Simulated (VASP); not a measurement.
# La16HO24 (a cell with a defect) in VASP: single point with PBE

Aim: the single point of La16HO24 (a cell with a defect) with PBE.

All numbers are computed with VASP 6.6.1; they aren't measurements. Logs are shortened: lines on timing, memory, paths and dates and some standing lists are left out, and cuts for length are marked.

## (1) The cell of the first run

The cell holds a defect, 41 atoms: a = 7.881 Å, b = 7.881 Å, c = 12.376 Å, α = 90.00°, β = 90.00°, γ = 120.00°.

## (2) Single point, PBE, collinear spin

INCAR reads:

```
ALGO     = Normal         # electronic algorithm
EDIFF    = 1E-6           # SCF threshold, eV
ENCUT    = 520            # plane-wave cutoff, eV
GGA      = PE             # functional
GGA_COMPAT= False        
ISIF     = 2              # what is computed and relaxed
ISMEAR   = -1             # smearing method
ISPIN    = 2              # spin polarisation
LASPH    = True           # aspherical terms in the spheres
LCHARG   = False          # write CHGCAR
LMAXMIX  = 6              # l up to which the mixer works
LORBIT   = 11             # projections on sites
LREAL    = Auto         
LWAVE    = False          # write WAVECAR
MAGMOM   = 0.11 0.03 0.01 0.02 0.05 0.03 0.01 0.05 0.07 0.02 0.01 0.02 0.09 0.03 0.01 0.02 0.02 0.03 0 0.01 0 -0.01 0.01 0.02 0 0.01 0 -0.01 0.02 0.03 0 0.01 0 -0.01 0.01 0.03 0 0.01 0 0 0 # initial moments
NBANDS   = 190            # bands
NELECT   = 322.0        
NELM     = 200            # most SCF steps
NUPDOWN  = 2.0            # fixed moment
PREC     = Accurate       # precision mode
SIGMA    = 0.01           # smearing width, eV
```

KPOINTS reads:

```
k-points
0
Gamma
  1 1 1
```

POSCAR reads:

```
La16HO24
1.0
    7.8811453734     -0.0000000579      0.0000000000
   -3.9405726366      6.8252721332      0.0000000000
    0.0000000000      0.0000000000     12.3757188360
La O H
16 24 1
Direct
    0.3046720827      0.1318049952      0.3699211810
    0.1566544033      0.3248312486      0.1278155579
    0.3355387484      0.1673711746      0.8757879700
    0.1556428743      0.3280511111      0.6240220150
    0.3334323188      0.6684858065      0.3716348374
    0.1671278991      0.8306907411      0.1142351900
    0.3353290553      0.6585093057      0.8778330097
    0.1670425002      0.8287370743      0.6246917890
    0.8270521940      0.1660355537      0.3788815149
    0.6570973420      0.3345436190      0.1271036934
    0.8326887831      0.1647893954      0.8810921687
    0.6676108831      0.3301237174      0.6245672048
    0.8626157360      0.6941840548      0.3715860077
    0.6729513725      0.8449670434      0.1284660309
    0.8298943391      0.6601995634      0.8769835719
    0.6686853040      0.8407166623      0.6256995105
    0.3305572975      0.1650244097      0.1721392063
    0.1709668242      0.3379386865      0.3287628621
   -0.0063158199      0.0066363324      0.0000322296
    0.3335623065      0.1639259847      0.6744651746
    0.1636613519      0.3303696697      0.8218814428
   -0.0164252974      0.0078001248      0.5056732698
    0.3382404572      0.6577353235      0.1667454580
    0.1682650965      0.8105391296      0.3006409700
   -0.0049738545      0.4919247369     -0.0043238781
    0.3347225950      0.6607681974      0.6791415452
    0.1658132168      0.8313093402      0.8278076648
    0.0016892051      0.4943154717      0.5070191510
    0.8287291089      0.1792728468      0.1834497492
    0.6403617925      0.3592463267      0.3449260656
    0.5080396637      0.0065348536     -0.0006126638
    0.8310679084      0.1658197629      0.6818992929
    0.6642534692      0.3322044500      0.8201555301
    0.5035278326     -0.0068643213      0.5057464599
    0.8306118123      0.6627388794      0.1690924295
    0.6624696555      0.8267566676      0.3262744577
    0.5003275080      0.4888615449     -0.0109071245
    0.8326164626      0.6627140963      0.6768415047
    0.6657667673      0.8327266355      0.8240773320
    0.4957273538      0.5043932252      0.5083014928
    0.5399584850      0.4566344479      0.4461907676
```

Potentials or basis: VASP PAW PBE potentials, release 64 (La, O, H).

Launch:

```bash
cat potpaw_PBE.64/La/POTCAR potpaw_PBE.64/O/POTCAR potpaw_PBE.64/H/POTCAR > POTCAR
mpirun -np 1 vasp_gam > vasp.out
```

OUTCAR:

```text
EDIFF = 1E-6
   ENCUT = 520
   GGA = PE
   ISIF = 2
   ISMEAR = -1
   ISPIN = 2
   LASPH = True
   LORBIT = 11
   LREAL = Auto
   NELECT = 322.0
   NELM = 200
   NUPDOWN = 2.0
   PREC = Accurate

 ion  position               nearest neighbor table
   1  0.305  0.132  0.370-  30 2.36  24 2.36  18 2.39  17 2.46  22 2.78  13 3.47
   2  0.157  0.325  0.128-  23 2.33  17 2.34  29 2.35  18 2.49  19 2.69  25 2.78
   3  0.336  0.167  0.876-  33 2.35  27 2.37  21 2.38  20 2.49  37 2.60  31 2.74  19 2.80
   4  0.156  0.328  0.624-  32 2.33  26 2.37  20 2.42  21 2.45  28 2.62  22 2.63  40 2.73
   5  0.333  0.668  0.372-  24 2.28  36 2.32  18 2.32  23 2.54  34 2.77  40 2.80  28 2.82
   6  0.167  0.831  0.114-  24 2.31  17 2.39  35 2.40  23 2.44  31 2.73  25 2.74  19 2.77
   7  0.335  0.659  0.878-  21 2.35  39 2.35  27 2.42  26 2.46  37 2.67  25 2.74  31 2.81
   8  0.167  0.829  0.625-  20 2.37  38 2.37  26 2.39  27 2.51  28 2.71  34 2.73
   9  0.827  0.166  0.379-  36 2.41  29 2.42  18 2.43  30 2.63  22 2.66  34 2.71  28 2.75
  10  0.657  0.335  0.127-  17 2.30  35 2.30  29 2.34  30 2.71  37 2.72  31 2.74  25 2.82
  11  0.833  0.165  0.881-  39 2.37  21 2.37  33 2.41  32 2.47  19 2.63  25 2.65  31 2.66
  12  0.668  0.330  0.625-  32 2.35  38 2.36  20 2.36  33 2.42  28 2.70  34 2.73  40 2.77
  13  0.863  0.694  0.372-  24 2.28  30 2.35  36 2.35  35 2.52  22 2.72   1 3.47
  14  0.673  0.845  0.128-  23 2.34  35 2.38  29 2.38  36 2.45  19 2.71  31 2.74
  15  0.830  0.660  0.877-  33 2.35  27 2.37  39 2.39  38 2.48  37 2.64  25 2.71  19 2.81
  16  0.669  0.841  0.626-  32 2.33  26 2.38  38 2.42  39 2.46  22 2.61  34 2.63  40 2.72
  17  0.331  0.165  0.172-  10 2.30   2 2.34   6 2.39   1 2.46
[... 8 lines left out ...]
  26  0.335  0.661  0.679-   4 2.37  16 2.38   8 2.39   7 2.46
  27  0.166  0.831  0.828-   3 2.37  15 2.37   7 2.42   8 2.51
  28  0.002  0.494  0.507-   4 2.62  12 2.70   8 2.71   9 2.75   5 2.82
  29  0.829  0.179  0.183-  10 2.34   2 2.35  14 2.38   9 2.42
  30  0.640  0.359  0.345-  13 2.35   1 2.36   9 2.63  10 2.71
  31  0.508  0.007  0.999-  11 2.66   6 2.73  14 2.74   3 2.74  10 2.74   7 2.81
  32  0.831  0.166  0.682-  16 2.33   4 2.33  12 2.35  11 2.47
  33  0.664  0.332  0.820-  15 2.35   3 2.35  11 2.41  12 2.42
  34  0.504  0.993  0.506-  16 2.63   9 2.71   8 2.73  12 2.73   5 2.77
  35  0.831  0.663  0.169-  10 2.30  14 2.38   6 2.40  13 2.52
  36  0.662  0.827  0.326-   5 2.32  13 2.35   9 2.41  14 2.45
  37  0.500  0.489  0.989-   3 2.60  15 2.64   7 2.67  10 2.72
  38  0.833  0.663  0.677-  12 2.36   8 2.37  16 2.42  15 2.48
  39  0.666  0.833  0.824-   7 2.35  11 2.37  15 2.39  16 2.46
  40  0.496  0.504  0.508-  41 0.99  16 2.72   4 2.73  12 2.77   5 2.80
  41  0.540  0.457  0.446-  40 0.99

  LATTYP: Found a hexagonal cell.
 ALAT       =     7.8811453734
 C/A-ratio  =     1.5702944496

  Lattice vectors:

 A1 = (   7.8811453734,  -0.0000000579,   0.0000000000)
[... 248 lines left out ...]
 cond. band min:       9.6113851041   @ k =   0.0000   0.0000   0.0000
 fundamental gap:      0.1663732923
 Fermi energy:         9.5281984589

 spin component 1

 k-point     1 :       0.0000    0.0000    0.0000
  band No.  band energies     occupation
      1     -24.0150      1.00000
      2     -23.8841      1.00000
      3     -23.8769      1.00000
      4     -23.8607      1.00000
      5     -23.7986      1.00000
      6     -23.7718      1.00000
[... 165 lines left out ...]
    172      10.4887      0.00000
    173      10.5413      0.00000
 Fermi energy:         6.1760435624

 spin component 2

 k-point     1 :       0.0000    0.0000    0.0000
  band No.  band energies     occupation
      1     -23.9718      1.00000
      2     -23.8619      1.00000
      3     -23.8445      1.00000
      4     -23.8156      1.00000
      5     -23.7625      1.00000
      6     -23.7557      1.00000
[... 165 lines left out ...]
    172      10.5334      0.00000
    173      10.5803      0.00000
 [bands above 173 left out]

------------------------ aborting loop because EDIFF is reached ----------------------------------------

  FORCE on cell =-STRESS in cart. coord.  units (eV):
  Direction    XX          YY          ZZ          XY          YZ          ZX
  --------------------------------------------------------------------------------------
  -------------------------------------------------------------------------------------
  Total       22.0282843     26.7147771     14.4693613      4.7332116      0.1168975     -0.2421023
  in kB       53.0165560     64.2957690     34.8241241     11.3916534      0.2813430     -0.5826795
  external PRESSURE =      50.7121497 kB  Pullay stress =       0.0000000 kB

 VOLUME and BASIS-vectors are now :
 -----------------------------------------------------------------------------
  energy-cutoff  :      520.00
  volume of cell :      665.70
      direct lattice vectors                 reciprocal lattice vectors
     7.881145373 -0.000000058  0.000000000     0.126885111  0.073257152  0.000000000
    -3.940572637  6.825272133  0.000000000     0.000000001  0.146514305  0.000000000
     0.000000000  0.000000000 12.375718836     0.000000000  0.000000000  0.080803387

 POSITION                                       TOTAL-FORCE (eV/Angst)
 -----------------------------------------------------------------------------------
      1.88178      0.89960      4.57804        -0.081299      0.433954      0.084042
     -0.04541      2.21706      1.58181         0.115197     -0.064272     -0.246892
      1.98489      1.14235     10.83851        -0.075118      0.089879     -0.032696
     -0.06607      2.23904      7.72272         0.132682     -0.055011      0.048337
     -0.00639      4.56260      4.59925         0.242267      0.043619      0.292632
     -1.95624      5.66969      1.41374         0.070427     -0.009674     -0.331066
[... 33 lines left out ...]
      1.91930      3.44262      6.29060        -0.095005      0.046565     -0.101267
      2.45609      3.11665      5.52193         0.050994     -0.036692      0.007369
 -----------------------------------------------------------------------------------
    total drift:                               -0.000967     -0.002552      0.007773

  FREE ENERGIE OF THE ION-ELECTRON SYSTEM (eV)
  ---------------------------------------------------
  free  energy   TOTEN  =      -324.0392714349 eV

  energy  without entropy=     -324.0392259850  energy(sigma->0) =     -324.03924871

 total charge

# of ion       s       p       d       f       tot
--------------------------------------------------
    1        2.014   5.678   0.716   0.266   8.674
    2        2.019   5.699   0.653   0.266   8.637
    3        2.016   5.702   0.637   0.255   8.610
    4        2.018   5.705   0.639   0.260   8.621
    5        2.021   5.695   0.680   0.284   8.681
    6        2.018   5.695   0.650   0.259   8.622
[... 33 lines left out ...]
   40        1.558   3.535   0.000   0.000   5.093
   41        0.607   0.130   0.000   0.000   0.737
--------------------------------------------------
tot         70.417 174.089  10.442   4.184 259.131

 magnetization (x)

# of ion       s       p       d       f       tot
--------------------------------------------------
    1        0.002   0.002   0.128   0.061   0.193
    2        0.002  -0.000   0.017   0.028   0.047
    3        0.000  -0.000   0.009   0.005   0.013
    4        0.001  -0.000   0.012   0.013   0.025
    5        0.003  -0.000   0.032   0.039   0.074
    6        0.000  -0.001   0.035   0.021   0.056
[... 33 lines left out ...]
   40        0.001  -0.002   0.000   0.000  -0.001
   41       -0.000   0.000   0.000   0.000   0.000
--------------------------------------------------
tot          0.026   0.107   0.518   0.384   1.035
```

Wall time 21 min (1 thread of Oxide Virtual Turin-like, shared host); peak memory 1 GiB.

Results:

```
Free energy                                           : -324.0393 eV
Largest force                                         : 0.508 eV/Å
Net moment                                            : 2.00 μB per cell
Site moments                                          : La +0.19, +0.05, +0.01, +0.03, +0.07, +0.06, +0.08, +0.11, +0.04, +0.15 (each value once); O +0.01, +0.03, -0.01, +0.00, -0.00, +0.02 (each value once); H +0.00 μB
Valence electrons inside the program's atomic spheres : La 8.67, 8.64, 8.61, 8.62, 8.68, 8.60, 8.57, 8.63, 8.70 (each value once); O 5.05, 5.04, 4.94, 5.03, 5.09, 4.93, 5.01, 5.06 (each value once); H 0.74
```

Forces in eV/Å, atoms in the order of the input:
```
La  -0.081  0.434  0.084
La   0.115 -0.064 -0.247
La  -0.075  0.090 -0.033
La   0.133 -0.055  0.048
La   0.242  0.044  0.293
La   0.070 -0.010 -0.331
La  -0.097  0.078  0.013
La   0.136 -0.045  0.212
La   0.032 -0.037  0.135
La   0.004 -0.065 -0.385
La  -0.124  0.048 -0.054
La   0.136 -0.105  0.003
La  -0.402 -0.004 -0.084
La   0.073 -0.128 -0.267
La  -0.143  0.034 -0.027
La   0.086 -0.057  0.051
O   -0.053  0.007  0.392
O   -0.098 -0.080 -0.453
O   -0.029  0.003  0.122
O   -0.181  0.000  0.155
O    0.089 -0.038 -0.275
O    0.276 -0.243 -0.351
O   -0.078  0.019  0.270
O   -0.303 -0.059  0.069
O   -0.032 -0.012  0.156
O   -0.205  0.028  0.249
O    0.115 -0.106 -0.238
O   -0.031  0.151 -0.230
O   -0.118  0.197  0.431
O    0.356 -0.141 -0.128
O   -0.008  0.051  0.121
O   -0.051  0.117  0.300
O    0.117 -0.015 -0.266
O   -0.088 -0.088 -0.266
O    0.034  0.058  0.486
O    0.131  0.007 -0.175
O    0.015 -0.021  0.212
O   -0.041  0.085  0.310
O    0.122 -0.088 -0.208
O   -0.095  0.047 -0.101
H    0.051 -0.037  0.007
```

Caveat: the k points lie up to 0.92 Å⁻¹ apart, too coarse for converged energies, forces and pressures; the cell carries a net charge on a neutralising background, which shifts energy and pressure; the cell is charged against a uniform background, so pressure and absolute levels hang on convention; the moment is held away from its start; spin-orbit coupling is left out, which moves the levels of the heavy elements; the total moment is fixed, so each spin has its own Fermi level and the state may be an excited one.
